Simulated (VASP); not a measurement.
# YTe (Fm-3m) in VASP: relaxation of cell and atoms with r2SCAN

Aim: the relaxation of cell and atoms of YTe with r2SCAN.

Program: VASP 6.6.1. These are calculated values, not measurements. Logs are shortened: lines on timing, memory, paths and dates and some standing lists are left out, and cuts for length are marked.

**1. The cell of the first run**

It takes space group Fm-3m (No. 225, cubic). The conventional cell has a = 6.080 Å, b = 6.080 Å, c = 6.080 Å, α = 90.00°, β = 90.00°, γ = 90.00°. Y (site symmetry m-3m) has 6 Te at 3.04 Å within 4.0 Å. Te (site symmetry m-3m) has 6 Y at 3.04 Å within 4.0 Å.

**2. Relaxation of cell and atoms, r2SCAN**

The input, POSCAR:

```
YTe
1.0
    0.0000000000      3.0400000000      3.0400000000
    3.0400000000      0.0000000000      3.0400000000
    3.0400000000      3.0400000000      0.0000000000
Y Te
1 1
Direct
    0.5000000000      0.5000000000      0.5000000000
    0.0000000000      0.0000000000      0.0000000000
```

The input, INCAR.step1:

```
SYSTEM = YTe
  PREC = Accurate
  ENCUT = 600
  ISMEAR = 0
  SIGMA = 0.1
  LREAL = .FALSE.
  LASPH = .TRUE.
  NELM = 100
  GGA = PE
  ALGO = Normal
  EDIFF = 1E-4
  LWAVE = .TRUE.
  LCHARG = .FALSE.
```

The input, INCAR.step2:

```
SYSTEM = YTe
  PREC = Accurate
  ENCUT = 600
  EDIFF = 1E-6
  ISMEAR = 0
  SIGMA = 0.1
  LREAL = .FALSE.
  LASPH = .TRUE.
  NELM = 100
  ALGO = Normal
  ISIF = 3
  LWAVE = .FALSE.
  LCHARG = .FALSE.
  METAGGA = R2SCAN
  LMIXTAU = .TRUE.
  IBRION = 2
  NSW = 100
  EDIFFG = -0.005
  ISTART = 1
```

The input, KPOINTS:

```
Automatic mesh
0
G
  12 12 12
  0 0 0
```

Potentials or basis: VASP PAW PBE potentials, release 64 (Y_sv, Te).

Run with:

```
$ cat potpaw_PBE.64/Y_sv/POTCAR potpaw_PBE.64/Te/POTCAR > POTCAR
$ cp INCAR.step1 INCAR
$ mpirun -np 1 vasp_std > vasp.out
$ cp INCAR.step2 INCAR
$ mpirun -np 1 vasp_std > vasp.out
```

OUTCAR:

```text
SYSTEM = YTe
   PREC = Accurate
   ENCUT = 600
   EDIFF = 1E-6
   ISMEAR = 0
   LREAL = .FALSE.
   LASPH = .TRUE.
   NELM = 100
   ISIF = 3
   METAGGA = R2SCAN
   IBRION = 2
   NSW = 100
   EDIFFG = -0.005
   ISTART = 1

 ion  position               nearest neighbor table
   1  0.500  0.500  0.500-   2 3.04   2 3.04   2 3.04   2 3.04   2 3.04   2 3.04
   2  0.000  0.000  0.000-   1 3.04   1 3.04   1 3.04   1 3.04   1 3.04   1 3.04

  LATTYP: Found a face centered cubic cell.
 ALAT       =     6.0800000000

  Lattice vectors:

 A1 = (   0.0000000000,   3.0400000000,   3.0400000000)
 A2 = (   3.0400000000,   0.0000000000,   3.0400000000)
 A3 = (   3.0400000000,   3.0400000000,   0.0000000000)

Analysis of symmetry for initial positions (statically):
=====================================================================
 Subroutine PRICEL returns:
 Original cell was already a primitive cell.

 Routine SETGRP: Setting up the symmetry group for a
 face centered cubic supercell.

 Subroutine GETGRP returns: Found 48 space group operations
 (whereof 48 operations were pure point group operations)
 out of a pool of 48 trial point group operations.

The static configuration has the point symmetry O_h .

Analysis of symmetry for dynamics (positions and initial velocities):
=====================================================================
 Subroutine PRICEL returns:
 Original cell was already a primitive cell.

 Routine SETGRP: Setting up the symmetry group for a
 face centered cubic supercell.

 Subroutine GETGRP returns: Found 48 space group operations
 (whereof 48 operations were pure point group operations)
 out of a pool of 48 trial point group operations.

The dynamic configuration has the point symmetry O_h .

 Subroutine INISYM returns: Found 48 space group operations
 (whereof 48 operations are pure point group operations),
 and found     1 'primitive' translations

----------------------------------------------------------------------------------------

                                     Primitive cell

  volume of cell :      56.1889

  direct lattice vectors                    reciprocal lattice vectors
     0.000000000  3.040000000  3.040000000    -0.164473684  0.164473684  0.164473684
     3.040000000  0.000000000  3.040000000     0.164473684 -0.164473684  0.164473684
     3.040000000  3.040000000  0.000000000     0.164473684  0.164473684 -0.164473684

  length of vectors
[... 104 lines left out ...]
  Fermi-wavevector in a.u.,A,eV,Ry     =   1.099025  2.076856 16.433877  1.207856
  Thomas-Fermi vector in A             =   2.235412
   LORBIT       =      0    0 simple, 1 ext, 2 COOP (PROOUT), +10 PAW based schemes
   METAGGA = R2SCAN    functional components
   LHFCALC =     F    Hartree Fock is set to
   AEXX    =    0.0000 exact exchange contribution
   IVDW    =     0    specifies the selected vdW correction
   LEPSILON=     F    determine dielectric tensor
   LRPA    =     F    only Hartree local field effects (RPA)
 conjugate gradient relaxation of ions
 non-spin polarized calculation
 Gauss-broadening in eV      SIGMA  =   0.10
  energy-cutoff  :      600.00
  volume of cell :       56.19
 maximum number of plane-waves:      1895
   NGX = 17   NGY = 17   NGZ = 17

--------------------------------------- Ionic step        1  -------------------------------------------

 number of electron      17.0000000 magnetization

 Free energy of the ion-electron system (eV)
  ---------------------------------------------------
  ext. energy  EPLUGINS =         0.00000000
  ---------------------------------------------------
  free energy    TOTEN  =       -48.74096317 eV

  energy without entropy =      -48.73800408  energy(sigma->0) =      -48.73948363

------------------------ aborting loop because EDIFF is reached ----------------------------------------

  FORCE on cell =-STRESS in cart. coord.  units (eV):
  Direction    XX          YY          ZZ          XY          YZ          ZX
  --------------------------------------------------------------------------------------
  -------------------------------------------------------------------------------------
  Total        1.0570531      1.0570531      1.0570531      0.0000000      0.0000000      0.0000000
  in kB       30.1409291     30.1409291     30.1409291      0.0000000      0.0000000      0.0000000
  external PRESSURE =      30.1409291 kB  Pullay stress =       0.0000000 kB
[... 59 lines left out ...]
--------------------------------------- Ionic step        3  -------------------------------------------

 number of electron      16.9999999 magnetization

 Free energy of the ion-electron system (eV)
  ---------------------------------------------------
  ext. energy  EPLUGINS =         0.00000000
  ---------------------------------------------------
  free energy    TOTEN  =       -48.76260379 eV

  energy without entropy =      -48.75940508  energy(sigma->0) =      -48.76100444

 E-fermi :   6.9894     XC(G=0): -10.2244

 val. band max:        6.9727428166   @ k =  -0.0833   0.0833   0.0000
 cond. band min:       7.0147841262   @ k =   0.1667   0.0000   0.0000
 fundamental gap:      0.0420413096
 Fermi energy:         6.9894279768

 k-point     1 :       0.0000    0.0000    0.0000
  band No.  band energies     occupation
      1     -38.6934      2.00000
      2     -18.0213      2.00000
      3     -18.0213      2.00000
      4     -18.0213      2.00000
      5      -6.9223      2.00000
      6       4.2925      2.00000
      7       4.2925      2.00000
      8       4.2925      2.00000
      9       6.7021      1.99995
     10       6.7021      1.99995
     11       6.7021      1.99995
     12       7.2742      0.00006
[... 331 lines left out ...]
 k-point    24 :      -0.4167    0.1667    0.0000
  band No.  band energies     occupation
      1     -38.6868      2.00000
      2     -18.1310      2.00000
      3     -18.0475      2.00000
      4     -18.0307      2.00000
      5      -5.8679      2.00000
      6       0.6148      2.00000
      7       2.2405      2.00000
      8       2.4853      2.00000
      9       8.0628      0.00000
     10       8.4882      0.00000
     11       8.6123      0.00000
     12       9.9309      0.00000

 [... further k-points ...]

------------------------ aborting loop because EDIFF is reached ----------------------------------------

  FORCE on cell =-STRESS in cart. coord.  units (eV):
  Direction    XX          YY          ZZ          XY          YZ          ZX
  --------------------------------------------------------------------------------------
  -------------------------------------------------------------------------------------
  Total       -0.0080689     -0.0080689     -0.0080689      0.0000000      0.0000000     -0.0000000
  in kB       -0.2206645     -0.2206645     -0.2206645      0.0000000      0.0000000     -0.0000000
  external PRESSURE =      -0.2206645 kB  Pullay stress =       0.0000000 kB
[... 17 lines left out ...]
  FREE ENERGIE OF THE ION-ELECTRON SYSTEM (eV)
  ---------------------------------------------------
  free  energy   TOTEN  =       -48.7626037924 eV

  energy  without entropy=      -48.7594050788  energy(sigma->0) =      -48.76100444

 reached required accuracy - stopping structural energy minimisation
```

OUTCAR.step1:

```text
SYSTEM = YTe
   PREC = Accurate
   ENCUT = 600
   ISMEAR = 0
   LREAL = .FALSE.
   LASPH = .TRUE.
[... 581 lines left out ...]
      3.04000      3.04000      3.04000         0.000000      0.000000      0.000000
      0.00000      0.00000      0.00000        -0.000000     -0.000000      0.000000
 -----------------------------------------------------------------------------------
    total drift:                                0.000000      0.000000      0.000000

  FREE ENERGIE OF THE ION-ELECTRON SYSTEM (eV)
  ---------------------------------------------------
  free  energy   TOTEN  =       -12.1935747625 eV

  energy  without entropy=      -12.1903663203  energy(sigma->0) =      -12.19197054
```

OSZICAR.step1:

```text
N       E                     dE             d eps       ncg     rms          rms(c)
DAV:   1     0.635293138528E+02    0.63529E+02   -0.84441E+03  1736   0.137E+03
DAV:   2    -0.827203252165E+01   -0.71801E+02   -0.68754E+02  2168   0.255E+02
DAV:   3    -0.125337775369E+02   -0.42617E+01   -0.42083E+01  2956   0.458E+01
DAV:   4    -0.126710490321E+02   -0.13727E+00   -0.13647E+00  2376   0.724E+00
DAV:   5    -0.126741475654E+02   -0.30985E-02   -0.30981E-02  2416   0.101E+00    0.231E+01
DAV:   6    -0.122494567172E+02    0.42469E+00   -0.91358E-01  2024   0.561E+00    0.163E+01
DAV:   7    -0.122147603693E+02    0.34696E-01   -0.76003E-01  2496   0.505E+00    0.304E+00
DAV:   8    -0.121944672416E+02    0.20293E-01   -0.19420E-01  1944   0.281E+00    0.347E-01
DAV:   9    -0.121935943354E+02    0.87291E-03   -0.13035E-02  2160   0.806E-01    0.151E-01
DAV:  10    -0.121935747625E+02    0.19573E-04   -0.40050E-04  2068   0.177E-01
   1 F= -.12193575E+02 E0= -.12191971E+02  d E =-.320844E-02
```

Wall time 8.2 min (1 thread of Intel Xeon Platinum 8488C (Sapphire Rapids), shared host); peak memory 0.29 GiB.

What came out:

```yaml
Free_energy: -48.7626 eV
Relaxed_volume: 29.29 Å³/atom
Relaxed_cell: a = 4.359 Å, b = 4.359 Å, c = 4.359 Å, α = 60.00°, β = 60.00°, γ = 60.00°
Space_group_after_relaxing_to_0.1_Å: Fm-3m (No. 225)
Energy_gained_by_relaxing: 10.8 meV/atom
Ionic_steps: 3
Pressure_after_relaxing: 0.0 GPa
Band_gap_on_the_k_mesh: zero (an odd number of electrons rules out a gap without spin polarisation)
```

The path:
| step | energy change (eV) | largest force (eV/Å) | pressure (GPa) | volume (Å³) |
| --- | --- | --- | --- | --- |
| 1 | 0.0000 | 0.0000 | 3.01 | 56.19 |
| 2 | -0.0081 | 0.0000 | -2.08 | 60.60 |
| 3 | -0.0216 | 0.0000 | -0.02 | 58.59 |

Final structure:
```
CELL_PARAMETERS angstrom
0.00000 3.08263 3.08263
3.08263 0.00000 3.08263
3.08263 3.08263 0.00000
ATOMIC_POSITIONS crystal
Y 0.50000 0.50000 0.50000
Te 0.00000 0.00000 0.00000
```

Levels at points of the mesh, in eV from the Fermi level:
```tsv
k point	band 6	band 7	band 8	band 9	band 10	band 11	band 12
(0.00, 0.00, 0.00)	-2.70	-2.70	-2.70	-0.29	-0.29	-0.29	0.28
(0.50, 0.00, 0.00)	-6.71	-4.55	-4.55	1.62	1.77	1.77	1.94
(0.50, 0.50, 0.00)	-5.61	-3.84	-3.84	-1.91	1.20	1.55	2.52
```

Caveat: the PAW data sets were made with another functional, which shifts forces and pressure a little; spin-orbit coupling is left out, which moves the levels of the heavy elements; an odd number of electrons without spin polarisation forces a metal; a magnetic or distorted state may lie lower.

The gap in the log of VASP goes by the Fermi energy; the results here count the filled bands.